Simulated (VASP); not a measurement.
# HgTe (P1) in VASP: single point with r2SCAN

Aim: the single point of HgTe with r2SCAN.

Everything below comes from runs of VASP 6.6.1. Logs are shortened: lines on timing, memory, paths and dates and some standing lists are left out, and cuts for length are marked.

## (1) The cell of the first run

The typed cell holds 6 atoms: a = 4.655 Å, b = 4.655 Å, c = 10.423 Å, α = 90.00°, β = 90.00°, γ = 120.00°.

## (2) Single point, r2SCAN (atom 4 (Te) moved +0.087 Å along Cartesian [1 0 0])

POSCAR

```
HgTe
1.0
    4.6554375016      0.0000000000      0.0000000000
   -2.3277187508      4.0317271421      0.0000000000
    0.0000000000      0.0000000000     10.4231886400
Hg Te
3 3
Direct
    0.3161415300      0.3161415300      0.0000000000
    0.0000000000      0.6838584700      0.6666666667
    0.6838584700      0.0000000000      0.3333333333
    0.5043661760      0.4855709500      0.5000000000
    0.0000000000      0.5144290500      0.1666666667
    0.5144290500      0.0000000000      0.8333333333
```

INCAR.step1

```
SYSTEM = HgTe
ALGO = Normal ; EDIFF = 1E-4
ENCUT = 520 ; GGA = PE
ISMEAR = 0 ; LASPH = .True.
LCHARG = .False. ; LREAL = .False.
LWAVE = .True. ; NBANDS = 36
NELM = 60 ; PREC = Accurate
SIGMA = 0.05
```

INCAR.step2

```
SYSTEM = HgTe
ALGO = Normal ; EDIFF = 1E-7
ENCUT = 520 ; ISIF = 2
ISMEAR = 0 ; ISTART = 1
LASPH = .True. ; LCHARG = .True.
LELF = .True. ; LMIXTAU = .True.
LREAL = .False. ; LVHAR = .True.
LWAVE = .False. ; METAGGA = R2SCAN
NBANDS = 36 ; NELM = 60
PREC = Accurate ; SIGMA = 0.05
```

KPOINTS

```
k-points
0
Gamma
  6 6 4
  0 0 0
```

Potentials or basis: VASP PAW PBE potentials, release 64 (Hg, Te).

Started as:

```sh
$ cat potpaw_PBE.64/Hg/POTCAR potpaw_PBE.64/Te/POTCAR > POTCAR
$ cp INCAR.step1 INCAR
$ mpirun -np 1 vasp_std > vasp.out
$ cp INCAR.step2 INCAR
$ mpirun -np 1 vasp_std > vasp.out
```

OUTCAR:

```text
SYSTEM = HgTe
   EDIFF = 1E-7
   ENCUT = 520
   ISIF = 2
   ISMEAR = 0
   ISTART = 1
   LASPH = .True.
   LREAL = .False.
   METAGGA = R2SCAN
   NELM = 60
   PREC = Accurate

 ion  position               nearest neighbor table
   1  0.316  0.316  0.000-   6 2.72   5 2.72   6 3.33   5 3.33   5 3.69   6 3.69
   2  0.000  0.684  0.667-   4 2.66   6 2.72   6 3.33   4 3.40   6 3.69   4 3.70
   3  0.684  0.000  0.333-   5 2.72   4 2.73   4 3.27   5 3.33   5 3.69   4 3.75
   4  0.504  0.486  0.500-   2 2.66   3 2.73   3 3.27   2 3.40   2 3.70   3 3.75
   5  0.000  0.514  0.167-   3 2.72   1 2.72   3 3.33   1 3.33   3 3.69   1 3.69
   6  0.514  0.000  0.833-   2 2.72   1 2.72   2 3.33   1 3.33   2 3.69   1 3.69

  LATTYP: Found a hexagonal cell.
 ALAT       =     4.6554375016
 C/A-ratio  =     2.2389278422

  Lattice vectors:

 A1 = (   4.6554375016,   0.0000000000,   0.0000000000)
 A2 = (  -2.3277187508,   4.0317271421,   0.0000000000)
 A3 = (   0.0000000000,   0.0000000000,  10.4231886400)

Analysis of symmetry for initial positions (statically):
=====================================================================
 Subroutine PRICEL returns:
 Original cell was already a primitive cell.

 Routine SETGRP: Setting up the symmetry group for a
 hexagonal supercell.

 Subroutine GETGRP returns: Found  1 space group operations
 (whereof  1 operations were pure point group operations)
 out of a pool of 24 trial point group operations.

The static configuration has the point symmetry C_1 .

Analysis of symmetry for dynamics (positions and initial velocities):
=====================================================================
 Subroutine PRICEL returns:
 Original cell was already a primitive cell.

 Routine SETGRP: Setting up the symmetry group for a
 hexagonal supercell.

 Subroutine GETGRP returns: Found  1 space group operations
 (whereof  1 operations were pure point group operations)
 out of a pool of 24 trial point group operations.

The dynamic configuration has the point symmetry C_1 .

 Subroutine INISYM returns: Found  1 space group operations
 (whereof  1 operations are pure point group operations),
 and found     1 'primitive' translations

----------------------------------------------------------------------------------------

                                     Primitive cell

  volume of cell :     195.6376

  direct lattice vectors                    reciprocal lattice vectors
     4.655437502  0.000000000  0.000000000     0.214802583  0.124016329  0.000000000
    -2.327718751  4.031727142  0.000000000     0.000000000  0.248032658  0.000000000
     0.000000000  0.000000000 10.423188640     0.000000000  0.000000000  0.095939931

  length of vectors
     4.655437502  4.655437502 10.423188640     0.248032658  0.248032658  0.095939931

  position of ions in fractional coordinates (direct lattice)
     0.316141530  0.316141530  0.000000000
     0.000000000  0.683858470  0.666666667
     0.683858470  0.000000000  0.333333333
     0.504366176  0.485570950  0.500000000
     0.000000000  0.514429050  0.166666667
     0.514429050  0.000000000  0.833333333

  ion indices of the primitive-cell ions
   primitive index   ion index
                 1           1
                 2           2
                 3           3
                 4           4
                 5           5
                 6           6

----------------------------------------------------------------------------------------

 KPOINTS: k-points

Automatic generation of k-mesh.
 Grid dimensions read from file:
 generate k-points for:    6    6    4

 Generating k-lattice:

  Cartesian coordinates                     Fractional coordinates (reciprocal lattice)
     0.035800430  0.020669388  0.000000000     0.166666667 -0.000000000  0.000000000
     0.000000000  0.041338776  0.000000000     0.000000000  0.166666667  0.000000000
     0.000000000  0.000000000  0.023984983     0.000000000  0.000000000  0.250000000

  Length of vectors
     0.041338776  0.041338776  0.023984983

  Shift w.r.t. Gamma in fractional coordinates (k-lattice)
     0.000000000  0.000000000  0.000000000

 Subroutine IBZKPT returns following result:
 ===========================================

 Found     76 irreducible k-points:

 Following reciprocal coordinates:
            Coordinates               Weight
  0.000000  0.000000  0.000000      1.000000
  0.166667 -0.000000  0.000000      2.000000
  0.000000  0.166667  0.000000      2.000000
 -0.166667  0.166667  0.000000      2.000000
  0.333333 -0.000000  0.000000      2.000000
  0.000000  0.333333  0.000000      2.000000
[... 16 lines left out ...]
  0.000000  0.166667  0.250000      2.000000
 -0.166667  0.166667  0.250000      2.000000
 [... further k-points ...]
   k-points           NKPTS =     76   k-points in BZ     NKDIM =     76   number of bands    NBANDS=     36
   number of dos      NEDOS =    301   number of ions     NIONS =      6
   total plane-waves  NPLWV = 103680
   dimension x,y,z NGX =    36 NGY =   36 NGZ =   80
   dimension x,y,z NGXF=    72 NGYF=   72 NGZF=  160
   ions per type =               3   3
   NGX,Y,Z   is equivalent  to a cutoff of  12.86, 12.86, 12.76 a.u.
   NGXF,Y,Z  is equivalent  to a cutoff of  25.71, 25.71, 25.52 a.u.
 SYSTEM =  HgTe
   PREC   = accura    normal or accurate (medium, high low for compatibility)
   ISTART =      1    job   : 0-new  1-cont  2-samecut
   ICHARG =      0    charge: 1-file 2-atom 10-const
   ISPIN  =      1    spin polarized calculation?
   LNONCOLLINEAR =      F non collinear calculations
   LSORBIT =      F    spin-orbit coupling
   LASPH  =      T    aspherical Exc in radial PAW
   ENCUT  =  520.0 eV  38.22 Ry    6.18 a.u.   8.66  8.66 19.38*2*pi/ulx,y,z
   NELM   =     60;   NELMIN=  2; NELMDL=  0     # of ELM steps
   EDIFF  = 0.1E-06   stopping-criterion for ELM
   LREAL  =      F    real-space projection
   EDIFFG = 0.1E-05   stopping-criterion for IOM
   NSW    =      0    number of steps for IOM
   IBRION =     -1    ionic relax: 0-MD 1-quasi-New 2-CG
   NFREE  =      0    steps in history (QN), initial steepest desc. (CG)
   ISIF   =      2    stress and relaxation
   ISYM   =      2    0-nonsym 1-usesym 2-fastsym
   POTIM  = 0.5000    time-step for ionic-motion
   TEBEG  =    0.0;   TEEND  =   0.0 temperature during run
   PSTRESS=    0.0 pullay stress
   NELECT =      54.0000    total number of electrons
   NUPDOWN=      -1.0000    fix difference up-down
   EMIN   =  10.00;   EMAX   =-10.00  energy-range for DOS
   EFERMI =   0.00;   METHOD = LEGACY
   ISMEAR =     0;   SIGMA  =   0.05  broadening in eV -4-tet -1-fermi 0-gaus
   EFERMI_NEDOS =   21; number of points for ismear=-14 and -15
   IALGO  =     38    algorithm
   IMIX   =      4    mixing-type and parameters
     AMIX     =   0.40;   BMIX     =  1.00
     AMIX_MAG =   1.60;   BMIX_MAG =  1.00
  volume/ion in A,a.u.               =      32.61       220.04
  Fermi-wavevector in a.u.,A,eV,Ry     =   1.065914  2.014285 15.458556  1.136172
  Thomas-Fermi vector in A             =   2.201481
   LORBIT       =      0    0 simple, 1 ext, 2 COOP (PROOUT), +10 PAW based schemes
   METAGGA = R2SCAN    functional components
   LHFCALC =     F    Hartree Fock is set to
   AEXX    =    0.0000 exact exchange contribution
   IVDW    =     0    specifies the selected vdW correction
   LEPSILON=     F    determine dielectric tensor
   LRPA    =     F    only Hartree local field effects (RPA)
 non-spin polarized calculation
 Gauss-broadening in eV      SIGMA  =   0.05
  energy-cutoff  :      520.00
  volume of cell :      195.64
 maximum number of plane-waves:      5293
 NGX is ok and might be reduce to    36
   NGX = 17   NGY = 17   NGZ = 39

 number of electron      53.9999997 magnetization

 Free energy of the ion-electron system (eV)
  ---------------------------------------------------
  ext. energy  EPLUGINS =         0.00000000
  ---------------------------------------------------
  free energy    TOTEN  =      -225.25414068 eV

  energy without entropy =     -225.25414068  energy(sigma->0) =     -225.25414068

 E-fermi :   3.2665     XC(G=0):  -9.5991

 val. band max:        3.0070475463   @ k =   0.0000   0.0000   0.5000
 cond. band min:       3.8652812794   @ k =   0.0000   0.0000   0.0000
 fundamental gap:      0.8582337331
 Fermi energy:         3.2664502854

 k-point     1 :       0.0000    0.0000    0.0000
  band No.  band energies     occupation
      1      -9.2685      2.00000
      2      -8.3904      2.00000
      3      -8.3424      2.00000
      4      -4.5919      2.00000
      5      -4.5195      2.00000
      6      -4.2670      2.00000
[... 28 lines left out ...]
     35       7.9988      0.00000
     36       8.7777      0.00000

 k-point     2 :       0.1667   -0.0000    0.0000
  band No.  band energies     occupation
      1      -9.1378      2.00000
      2      -8.3570      2.00000
      3      -8.3044      2.00000
      4      -4.6017      2.00000
      5      -4.5414      2.00000
      6      -4.2409      2.00000
[... 28 lines left out ...]
     35       8.2034      0.00000
     36       8.7070      0.00000

 k-point     3 :       0.0000    0.1667    0.0000
  band No.  band energies     occupation
      1      -9.1374      2.00000
      2      -8.3718      2.00000
      3      -8.2880      2.00000
      4      -4.6114      2.00000
      5      -4.5402      2.00000
      6      -4.2538      2.00000
[... 28 lines left out ...]
     35       8.1733      0.00000
     36       8.7064      0.00000
[... 742 lines left out ...]
 k-point    23 :       0.0000    0.1667    0.2500
  band No.  band energies     occupation
      1      -9.0750      2.00000
      2      -8.6508      2.00000
      3      -8.0481      2.00000
      4      -4.8029      2.00000
      5      -4.3724      2.00000
      6      -4.2574      2.00000
[... 28 lines left out ...]
     35       8.2888      0.00000
     36       8.8931      0.00000

 k-point    24 :      -0.1667    0.1667    0.2500
  band No.  band energies     occupation
      1      -9.0823      2.00000
      2      -8.6306      2.00000
      3      -8.0646      2.00000
      4      -4.7950      2.00000
      5      -4.3811      2.00000
      6      -4.2415      2.00000
[... 28 lines left out ...]
     35       8.2282      0.00000
     36       8.4681      0.00000

 [... further k-points ...]

------------------------ aborting loop because EDIFF is reached ----------------------------------------

  FORCE on cell =-STRESS in cart. coord.  units (eV):
  Direction    XX          YY          ZZ          XY          YZ          ZX
  --------------------------------------------------------------------------------------
  -------------------------------------------------------------------------------------
  Total        0.5675386      0.0968730      0.2460549      0.2314839      0.1028765      0.2788344
  in kB        4.6478675      0.7933433      2.0150708      1.8957415      0.8425091      2.2835197
  external PRESSURE =       2.4854272 kB  Pullay stress =       0.0000000 kB

 VOLUME and BASIS-vectors are now :
 -----------------------------------------------------------------------------
  energy-cutoff  :      520.00
  volume of cell :      195.64
      direct lattice vectors                 reciprocal lattice vectors
     4.655437502  0.000000000  0.000000000     0.214802583  0.124016329  0.000000000
    -2.327718751  4.031727142  0.000000000     0.000000000  0.248032658  0.000000000
     0.000000000  0.000000000 10.423188640     0.000000000  0.000000000  0.095939931

 POSITION                                       TOTAL-FORCE (eV/Angst)
 -----------------------------------------------------------------------------------
      0.73589      1.27460      0.00000        -0.018178     -0.000815      0.002929
     -1.59183      2.75713      6.94879         0.271429      0.160175      0.246855
      3.18366      0.00000      3.47440         0.037538     -0.036366      0.029015
      1.21777      1.95769      5.21159        -0.352971     -0.106999     -0.249825
     -1.19745      2.07404      1.73720         0.048075      0.016524     -0.008386
      2.39489      0.00000      8.68599         0.014107     -0.032520     -0.020588
 -----------------------------------------------------------------------------------
    total drift:                                0.000094     -0.000092     -0.000005

  FREE ENERGIE OF THE ION-ELECTRON SYSTEM (eV)
  ---------------------------------------------------
  free  energy   TOTEN  =      -225.2541406806 eV

  energy  without entropy=     -225.2541406806  energy(sigma->0) =     -225.25414068
```

Wall time 18 min (1 thread of Intel Xeon 6975P-C (Granite Rapids), shared host); peak memory 0.64 GiB.

What came out:

- Free energy: -225.2541 eV
- Pressure: 0.2 GPa
- Largest force: 0.445 eV/Å
- Band gap on the k mesh: 0.86 eV (least direct gap 1.03 eV)

Forces on the atoms (eV/Å):
```
Hg  -0.018 -0.001  0.003
Hg   0.271  0.160  0.247
Hg   0.038 -0.036  0.029
Te  -0.353 -0.107 -0.250
Te   0.048  0.017 -0.008
Te   0.014 -0.033 -0.021
```

Stress tensor (GPa, compression positive):
```
0.46 0.19 0.23
0.19 0.08 0.08
0.23 0.08 0.20
```

Levels at points of the mesh, in eV from the valence-band top:
```
           k point  band 23  band 24  band 25  band 26  band 27  band 28  band 29  band 30  band 31  band 32
(0.00, 0.00, 0.00)    -1.26    -1.24    -0.21    -0.20    -0.17     0.86     2.50     2.59     3.43     3.47
(0.50, 0.00, 0.00)    -2.38    -2.06    -1.37    -1.03    -0.88     1.07     1.81     2.01     2.93     4.69
(0.00, 0.50, 0.00)    -2.42    -2.02    -1.32    -1.08    -0.93     1.01     1.97     2.09     2.88     4.61
(0.50, 0.50, 0.00)    -2.40    -2.01    -1.35    -1.06    -0.89     0.99     1.91     2.12     2.85     4.67
(0.00, 0.00, 0.50)    -1.30    -1.29    -0.29    -0.28     0.00     1.73     1.80     2.54     2.98     4.47
(0.50, 0.00, 0.50)    -2.31    -2.05    -1.94    -1.05    -0.77     1.22     1.87     2.78     2.88     4.09
(0.00, 0.50, 0.50)    -2.33    -2.06    -1.94    -1.07    -0.79     1.33     1.88     2.69     2.92     4.08
(0.50, 0.50, 0.50)    -2.35    -2.06    -1.92    -1.05    -0.78     1.28     1.86     2.73     2.92     4.08
```

Caveat: the cell differs from its parent crystal (atom 4 (Te) moved +0.087 Å along Cartesian [1 0 0]); the PAW data sets were made with another functional, which shifts forces and pressure a little; spin-orbit coupling is left out, which moves the levels of the heavy elements. A k mesh can miss the band edges.
